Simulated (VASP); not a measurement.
# YHg (Pm-3m) in VASP: notebook

YHg is run at these levels: r2SCAN; tasks: single point.

Everything below comes from runs of VASP 6.6.1. Logs are shortened: lines on timing, memory, paths and dates and some standing lists are left out, and cuts for length are marked.

### 1 The cell of the first run

The structure is cubic, space group Pm-3m (No. 221). The conventional cell has a = 3.630 Å, b = 3.630 Å, c = 3.630 Å, α = 90.00°, β = 90.00°, γ = 90.00°. Within 4.1 Å of Y (site symmetry m-3m) lie 8 Hg at 3.14 Å and 6 Y at 3.63 Å. Within 4.1 Å of Hg (site symmetry m-3m) lie 8 Y at 3.14 Å and 6 Hg at 3.63 Å.

### 2 Single point, r2SCAN

POSCAR

```
YHg
1.0
    3.6295304400      0.0000000000      0.0000000000
    0.0000000000      3.6295304400      0.0000000000
    0.0000000000      0.0000000000      3.6295304400
Y Hg
1 1
Direct
    0.5000000000      0.5000000000      0.5000000000
    0.0000000000      0.0000000000      0.0000000000
```

INCAR.step1

```
SYSTEM = YHg
PREC     = Accurate       ! precision mode
ENCUT    = 520            ! plane-wave cutoff, eV
ISMEAR   = -1             ! smearing method
SIGMA    = 0.1            ! smearing width, eV
LREAL    = .FALSE.        ! projectors in reciprocal space
LASPH    = .TRUE.         ! aspherical terms in the spheres
NELM     = 60             ! most SCF steps
NBANDS   = 18             ! bands
GGA      = PE             ! functional
ALGO     = Normal         ! electronic algorithm
EDIFF    = 1E-4           ! SCF threshold, eV
LWAVE    = .TRUE.         ! write WAVECAR
LCHARG   = .FALSE.        ! write CHGCAR
```

INCAR.step2

```
SYSTEM = YHg
PREC     = Accurate       ! precision mode
ENCUT    = 520            ! plane-wave cutoff, eV
EDIFF    = 1E-6           ! SCF threshold, eV
ISMEAR   = -1             ! smearing method
SIGMA    = 0.1            ! smearing width, eV
LREAL    = .FALSE.        ! projectors in reciprocal space
LASPH    = .TRUE.         ! aspherical terms in the spheres
NELM     = 60             ! most SCF steps
ALGO     = Normal         ! electronic algorithm
ISIF     = 2              ! what is computed and relaxed
LWAVE    = .FALSE.        ! write WAVECAR
LCHARG   = .FALSE.        ! write CHGCAR
METAGGA  = R2SCAN         ! meta-GGA
LMIXTAU  = .TRUE.       
NBANDS   = 18             ! bands
ISTART   = 1
```

KPOINTS

```
Automatic mesh
0
G
  9 9 9
  0 0 0
```

Potentials or basis: VASP PAW PBE potentials, release 64 (Y_sv, Hg).

The run is started by

```
$ cat potpaw_PBE.64/Y_sv/POTCAR potpaw_PBE.64/Hg/POTCAR > POTCAR
$ cp INCAR.step1 INCAR
$ mpirun -np 1 vasp_std > vasp.out
$ cp INCAR.step2 INCAR
$ mpirun -np 1 vasp_std > vasp.out
```

OUTCAR:

```text
SYSTEM = YHg
   PREC = Accurate
   ENCUT = 520
   EDIFF = 1E-6
   ISMEAR = -1
   LREAL = .FALSE.
   LASPH = .TRUE.
   NELM = 60
   ISIF = 2
   METAGGA = R2SCAN
   ISTART = 1

 ion  position               nearest neighbor table
   1  0.500  0.500  0.500-   2 3.14   2 3.14   2 3.14   2 3.14   2 3.14   2 3.14   2 3.14   2 3.14

   2  0.000  0.000  0.000-   1 3.14   1 3.14   1 3.14   1 3.14   1 3.14   1 3.14   1 3.14   1 3.14

  LATTYP: Found a simple cubic cell.
 ALAT       =     3.6295304400

  Lattice vectors:

 A1 = (   3.6295304400,   0.0000000000,   0.0000000000)
 A2 = (   0.0000000000,   3.6295304400,   0.0000000000)
 A3 = (   0.0000000000,   0.0000000000,   3.6295304400)

Analysis of symmetry for initial positions (statically):
=====================================================================
 Subroutine PRICEL returns:
 Original cell was already a primitive cell.

 Routine SETGRP: Setting up the symmetry group for a
 simple cubic supercell.

 Subroutine GETGRP returns: Found 48 space group operations
 (whereof 48 operations were pure point group operations)
 out of a pool of 48 trial point group operations.

The static configuration has the point symmetry O_h .

Analysis of symmetry for dynamics (positions and initial velocities):
=====================================================================
 Subroutine PRICEL returns:
 Original cell was already a primitive cell.

 Routine SETGRP: Setting up the symmetry group for a
 simple cubic supercell.

 Subroutine GETGRP returns: Found 48 space group operations
 (whereof 48 operations were pure point group operations)
 out of a pool of 48 trial point group operations.

The dynamic configuration has the point symmetry O_h .

 Subroutine INISYM returns: Found 48 space group operations
 (whereof 48 operations are pure point group operations),
 and found     1 'primitive' translations

----------------------------------------------------------------------------------------

                                     Primitive cell

  volume of cell :      47.8136

  direct lattice vectors                    reciprocal lattice vectors
     3.629530440  0.000000000  0.000000000     0.275517733  0.000000000  0.000000000
     0.000000000  3.629530440  0.000000000     0.000000000  0.275517733  0.000000000
     0.000000000  0.000000000  3.629530440     0.000000000  0.000000000  0.275517733

  length of vectors
     3.629530440  3.629530440  3.629530440     0.275517733  0.275517733  0.275517733

  position of ions in fractional coordinates (direct lattice)
     0.500000000  0.500000000  0.500000000
     0.000000000  0.000000000  0.000000000

  ion indices of the primitive-cell ions
   primitive index   ion index
                 1           1
                 2           2

----------------------------------------------------------------------------------------

 KPOINTS: Automatic mesh

Automatic generation of k-mesh.
 Grid dimensions read from file:
 generate k-points for:    9    9    9

 Generating k-lattice:

  Cartesian coordinates                     Fractional coordinates (reciprocal lattice)
     0.030613081  0.000000000  0.000000000     0.111111111  0.000000000  0.000000000
     0.000000000  0.030613081  0.000000000     0.000000000  0.111111111  0.000000000
     0.000000000  0.000000000  0.030613081     0.000000000  0.000000000  0.111111111

  Length of vectors
     0.030613081  0.030613081  0.030613081

  Shift w.r.t. Gamma in fractional coordinates (k-lattice)
     0.000000000  0.000000000  0.000000000

 Subroutine IBZKPT returns following result:
 ===========================================

 Found     35 irreducible k-points:

 Following reciprocal coordinates:
            Coordinates               Weight
  0.000000  0.000000  0.000000      1.000000
  0.111111  0.000000  0.000000      6.000000
  0.222222  0.000000  0.000000      6.000000
  0.333333  0.000000  0.000000      6.000000
  0.444444  0.000000  0.000000      6.000000
  0.111111  0.111111  0.000000     12.000000
[... 16 lines left out ...]
  0.333333  0.333333  0.111111     24.000000
  0.444444  0.333333  0.111111     48.000000
 [... further k-points ...]
   k-points           NKPTS =     35   k-points in BZ     NKDIM =     35   number of bands    NBANDS=     18
   number of dos      NEDOS =    301   number of ions     NIONS =      2
   total plane-waves  NPLWV =  21952
   dimension x,y,z NGX =    28 NGY =   28 NGZ =   28
   dimension x,y,z NGXF=    56 NGYF=   56 NGZF=   56
   ions per type =               1   1
   NGX,Y,Z   is equivalent  to a cutoff of  12.83, 12.83, 12.83 a.u.
   NGXF,Y,Z  is equivalent  to a cutoff of  25.65, 25.65, 25.65 a.u.
 SYSTEM =  YHg
   PREC   = accura    normal or accurate (medium, high low for compatibility)
   ISTART =      1    job   : 0-new  1-cont  2-samecut
   ICHARG =      0    charge: 1-file 2-atom 10-const
   ISPIN  =      1    spin polarized calculation?
   LNONCOLLINEAR =      F non collinear calculations
   LSORBIT =      F    spin-orbit coupling
   LASPH  =      T    aspherical Exc in radial PAW
   ENCUT  =  520.0 eV  38.22 Ry    6.18 a.u.   6.75  6.75  6.75*2*pi/ulx,y,z
   NELM   =     60;   NELMIN=  2; NELMDL=  0     # of ELM steps
   EDIFF  = 0.1E-05   stopping-criterion for ELM
   LREAL  =      F    real-space projection
   EDIFFG = 0.1E-04   stopping-criterion for IOM
   NSW    =      0    number of steps for IOM
   IBRION =     -1    ionic relax: 0-MD 1-quasi-New 2-CG
   NFREE  =      0    steps in history (QN), initial steepest desc. (CG)
   ISIF   =      2    stress and relaxation
   ISYM   =      2    0-nonsym 1-usesym 2-fastsym
   POTIM  = 0.5000    time-step for ionic-motion
   TEBEG  =    0.0;   TEEND  =   0.0 temperature during run
   PSTRESS=    0.0 pullay stress
   NELECT =      23.0000    total number of electrons
   NUPDOWN=      -1.0000    fix difference up-down
   EMIN   =  10.00;   EMAX   =-10.00  energy-range for DOS
   EFERMI =   0.00;   METHOD = LEGACY
   ISMEAR =    -1;   SIGMA  =   0.10  broadening in eV -4-tet -1-fermi 0-gaus
   EFERMI_NEDOS =   21; number of points for ismear=-14 and -15
   IALGO  =     38    algorithm
   IMIX   =      4    mixing-type and parameters
     AMIX     =   0.40;   BMIX     =  1.00
     AMIX_MAG =   1.60;   BMIX_MAG =  1.00
  volume/ion in A,a.u.               =      23.91       161.33
  Fermi-wavevector in a.u.,A,eV,Ry     =   1.282725  2.423999 22.386812  1.645384
  Thomas-Fermi vector in A             =   2.415020
   LORBIT       =      0    0 simple, 1 ext, 2 COOP (PROOUT), +10 PAW based schemes
   METAGGA = R2SCAN    functional components
   LHFCALC =     F    Hartree Fock is set to
   AEXX    =    0.0000 exact exchange contribution
   IVDW    =     0    specifies the selected vdW correction
   LEPSILON=     F    determine dielectric tensor
   LRPA    =     F    only Hartree local field effects (RPA)
 non-spin polarized calculation
  energy-cutoff  :      520.00
  volume of cell :       47.81
 maximum number of plane-waves:      1310
 NGX is ok and might be reduce to    28
   NGX = 13   NGY = 13   NGZ = 13

 number of electron      22.9999993 magnetization

 Free energy of the ion-electron system (eV)
  ---------------------------------------------------
  ext. energy  EPLUGINS =         0.00000000
  ---------------------------------------------------
  free energy    TOTEN  =       -70.83425016 eV

  energy without entropy =      -70.78757992  energy(sigma->0) =      -70.81091504

 E-fermi :   4.3985     XC(G=0): -11.6033

 val. band max:        4.3722841327   @ k =   0.2222   0.2222   0.2222
 cond. band min:       4.4206995737   @ k =   0.2222   0.2222   0.1111
 fundamental gap:      0.0484154410
 Fermi energy:         4.3984892792

 k-point     1 :       0.0000    0.0000    0.0000
  band No.  band energies     occupation
      1     -40.3184      2.00000
      2     -19.5394      2.00000
      3     -19.5394      2.00000
      4     -19.5394      2.00000
      5      -4.2957      2.00000
      6      -4.0236      2.00000
[... 10 lines left out ...]
     17       9.1215      0.00000
     18       9.1215      0.00000

 k-point     2 :       0.1111    0.0000    0.0000
  band No.  band energies     occupation
      1     -40.3160      2.00000
      2     -19.5769      2.00000
      3     -19.5371      2.00000
      4     -19.5371      2.00000
      5      -4.1175      2.00000
      6      -4.0032      2.00000
[... 10 lines left out ...]
     17      10.3125      0.00000
     18      10.3125      0.00000

 k-point     3 :       0.2222    0.0000    0.0000
  band No.  band energies     occupation
      1     -40.3098      2.00000
      2     -19.6703      2.00000
      3     -19.5310      2.00000
      4     -19.5310      2.00000
      5      -3.9509      2.00000
      6      -3.8754      2.00000
[... 10 lines left out ...]
     17      11.8515      0.00000
     18      11.8515      0.00000

 k-point     4 :       0.3333    0.0000    0.0000
  band No.  band energies     occupation
      1     -40.3027      2.00000
      2     -19.7742      2.00000
      3     -19.5241      2.00000
      4     -19.5241      2.00000
      5      -3.8899      2.00000
      6      -3.7084      2.00000
[... 375 lines left out ...]
      4     -19.5387      2.00000
      5      -3.7341      2.00000
      6      -3.7179      2.00000
[... 10 lines left out ...]
     17      11.0558      0.00000
     18      13.3272      0.00000

 k-point    23 :       0.3333    0.3333    0.1111
  band No.  band energies     occupation
      1     -40.2859      2.00000
      2     -19.7383      2.00000
      3     -19.7247      2.00000
      4     -19.5347      2.00000
      5      -3.7981      2.00000
      6      -3.7352      2.00000
[... 10 lines left out ...]
     17      10.0960      0.00000
     18      12.9601      0.00000

 k-point    24 :       0.4444    0.3333    0.1111
  band No.  band energies     occupation
      1     -40.2816      2.00000
      2     -19.7917      2.00000
      3     -19.7206      2.00000
      4     -19.5279      2.00000
      5      -3.8675      2.00000
      6      -3.7496      2.00000
[... 10 lines left out ...]
     17       9.9969      0.00000
     18      12.3503      0.00000

 [... further k-points ...]

------------------------ aborting loop because EDIFF is reached ----------------------------------------

  FORCE on cell =-STRESS in cart. coord.  units (eV):
  Direction    XX          YY          ZZ          XY          YZ          ZX
  --------------------------------------------------------------------------------------
  -------------------------------------------------------------------------------------
  Total        1.5586447      1.5586447      1.5586447     -0.0000000     -0.0000000      0.0000000
  in kB       52.2283584     52.2283584     52.2283584     -0.0000000     -0.0000000      0.0000000
  external PRESSURE =      52.2283584 kB  Pullay stress =       0.0000000 kB

 VOLUME and BASIS-vectors are now :
 -----------------------------------------------------------------------------
  energy-cutoff  :      520.00
  volume of cell :       47.81
      direct lattice vectors                 reciprocal lattice vectors
     3.629530440  0.000000000  0.000000000     0.275517733  0.000000000  0.000000000
     0.000000000  3.629530440  0.000000000     0.000000000  0.275517733  0.000000000
     0.000000000  0.000000000  3.629530440     0.000000000  0.000000000  0.275517733

 POSITION                                       TOTAL-FORCE (eV/Angst)
 -----------------------------------------------------------------------------------
      1.81477      1.81477      1.81477         0.000000      0.000000      0.000000
      0.00000      0.00000      0.00000         0.000000      0.000000      0.000000
 -----------------------------------------------------------------------------------
    total drift:                               -0.000000      0.000000      0.000000

  FREE ENERGIE OF THE ION-ELECTRON SYSTEM (eV)
  ---------------------------------------------------
  free  energy   TOTEN  =       -70.8342501645 eV

  energy  without entropy=      -70.7875799155  energy(sigma->0) =      -70.81091504
```

Run time: 2.3 min. Hardware: 1 thread of Intel Xeon 8259CL, shared host; peak memory 0.2 GiB.

Results:

* Free energy: -70.8343 eV
* Pressure: 5.2 GPa
* Band gap on the k mesh: zero (an odd number of electrons rules out a gap without spin polarisation)

Levels at points of the mesh, in eV from the Fermi level:
```
           k point  band 8  band 9  band 10  band 11  band 12  band 13  band 14  band 15
(0.00, 0.00, 0.00)   -7.72   -7.72    -7.72     0.42     0.42     4.24     4.24     4.24
```

Caveat: the cell stands under pressure; the PAW data sets were made with another functional, which shifts forces and pressure a little; spin-orbit coupling is left out, which moves the levels of the heavy elements.

### 3 Single point, r2SCAN

This run uses another cell than the first one, of 24.42 Å³/atom.

POSCAR

```
YHg
1.0
    3.6550913500      0.0000000000      0.0000000000
    0.0000000000      3.6550913500      0.0000000000
    0.0000000000      0.0000000000      3.6550913500
Y Hg
1 1
Direct
    0.5000000000      0.5000000000      0.5000000000
    0.0000000000      0.0000000000      0.0000000000
```

INCAR.step1

```
PREC = Accurate ; ENCUT = 520
ISMEAR = -1 ; SIGMA = 0.1
LREAL = False ; LASPH = True
NELM = 80 ; NBANDS = 18
GGA = PE ; ALGO = Normal
EDIFF = 1E-4 ; LWAVE = True
LCHARG = False
```

INCAR.step2

```
PREC = Accurate ; ENCUT = 520
EDIFF = 1E-6 ; ISMEAR = -1
SIGMA = 0.1 ; LREAL = False
LASPH = True ; NELM = 80
ALGO = Normal ; ISIF = 2
LWAVE = False ; LCHARG = False
METAGGA = R2SCAN ; LMIXTAU = True
NBANDS = 18 ; ISTART = 1
```

KPOINTS

```
regular mesh
0
Gamma
  9 9 9
```

Potentials or basis: VASP PAW PBE potentials, release 64 (Y_sv, Hg).

The run is started by

```
$ cat potpaw_PBE.64/Y_sv/POTCAR potpaw_PBE.64/Hg/POTCAR > POTCAR
$ cp INCAR.step1 INCAR
$ mpirun -np 1 vasp_std > vasp.out
$ cp INCAR.step2 INCAR
$ mpirun -np 1 vasp_std > vasp.out
```

Run time: 2.3 min. Hardware: 1 thread of Intel Xeon 8259CL, shared host; peak memory 0.2 GiB.

The run converged. Its results:

* Free energy: -70.8615 eV
* Pressure: 3.3 GPa
* Band gap on the k mesh: zero (an odd number of electrons rules out a gap without spin polarisation)

Levels at points of the mesh, in eV from the Fermi level:
| k point | band 7 | band 8 | band 9 | band 10 | band 11 | band 12 | band 13 | band 14 | band 15 | band 16 |
| --- | --- | --- | --- | --- | --- | --- | --- | --- | --- | --- |
| (0.00, 0.00, 0.00) | -8.33 | -7.67 | -7.67 | -7.67 | 0.42 | 0.42 | 4.15 | 4.15 | 4.15 | 4.64 |

Caveat: the cell stands under pressure; the PAW data sets were made with another functional, which shifts forces and pressure a little; spin-orbit coupling is left out, which moves the levels of the heavy elements.

[end of part 1 of 2]
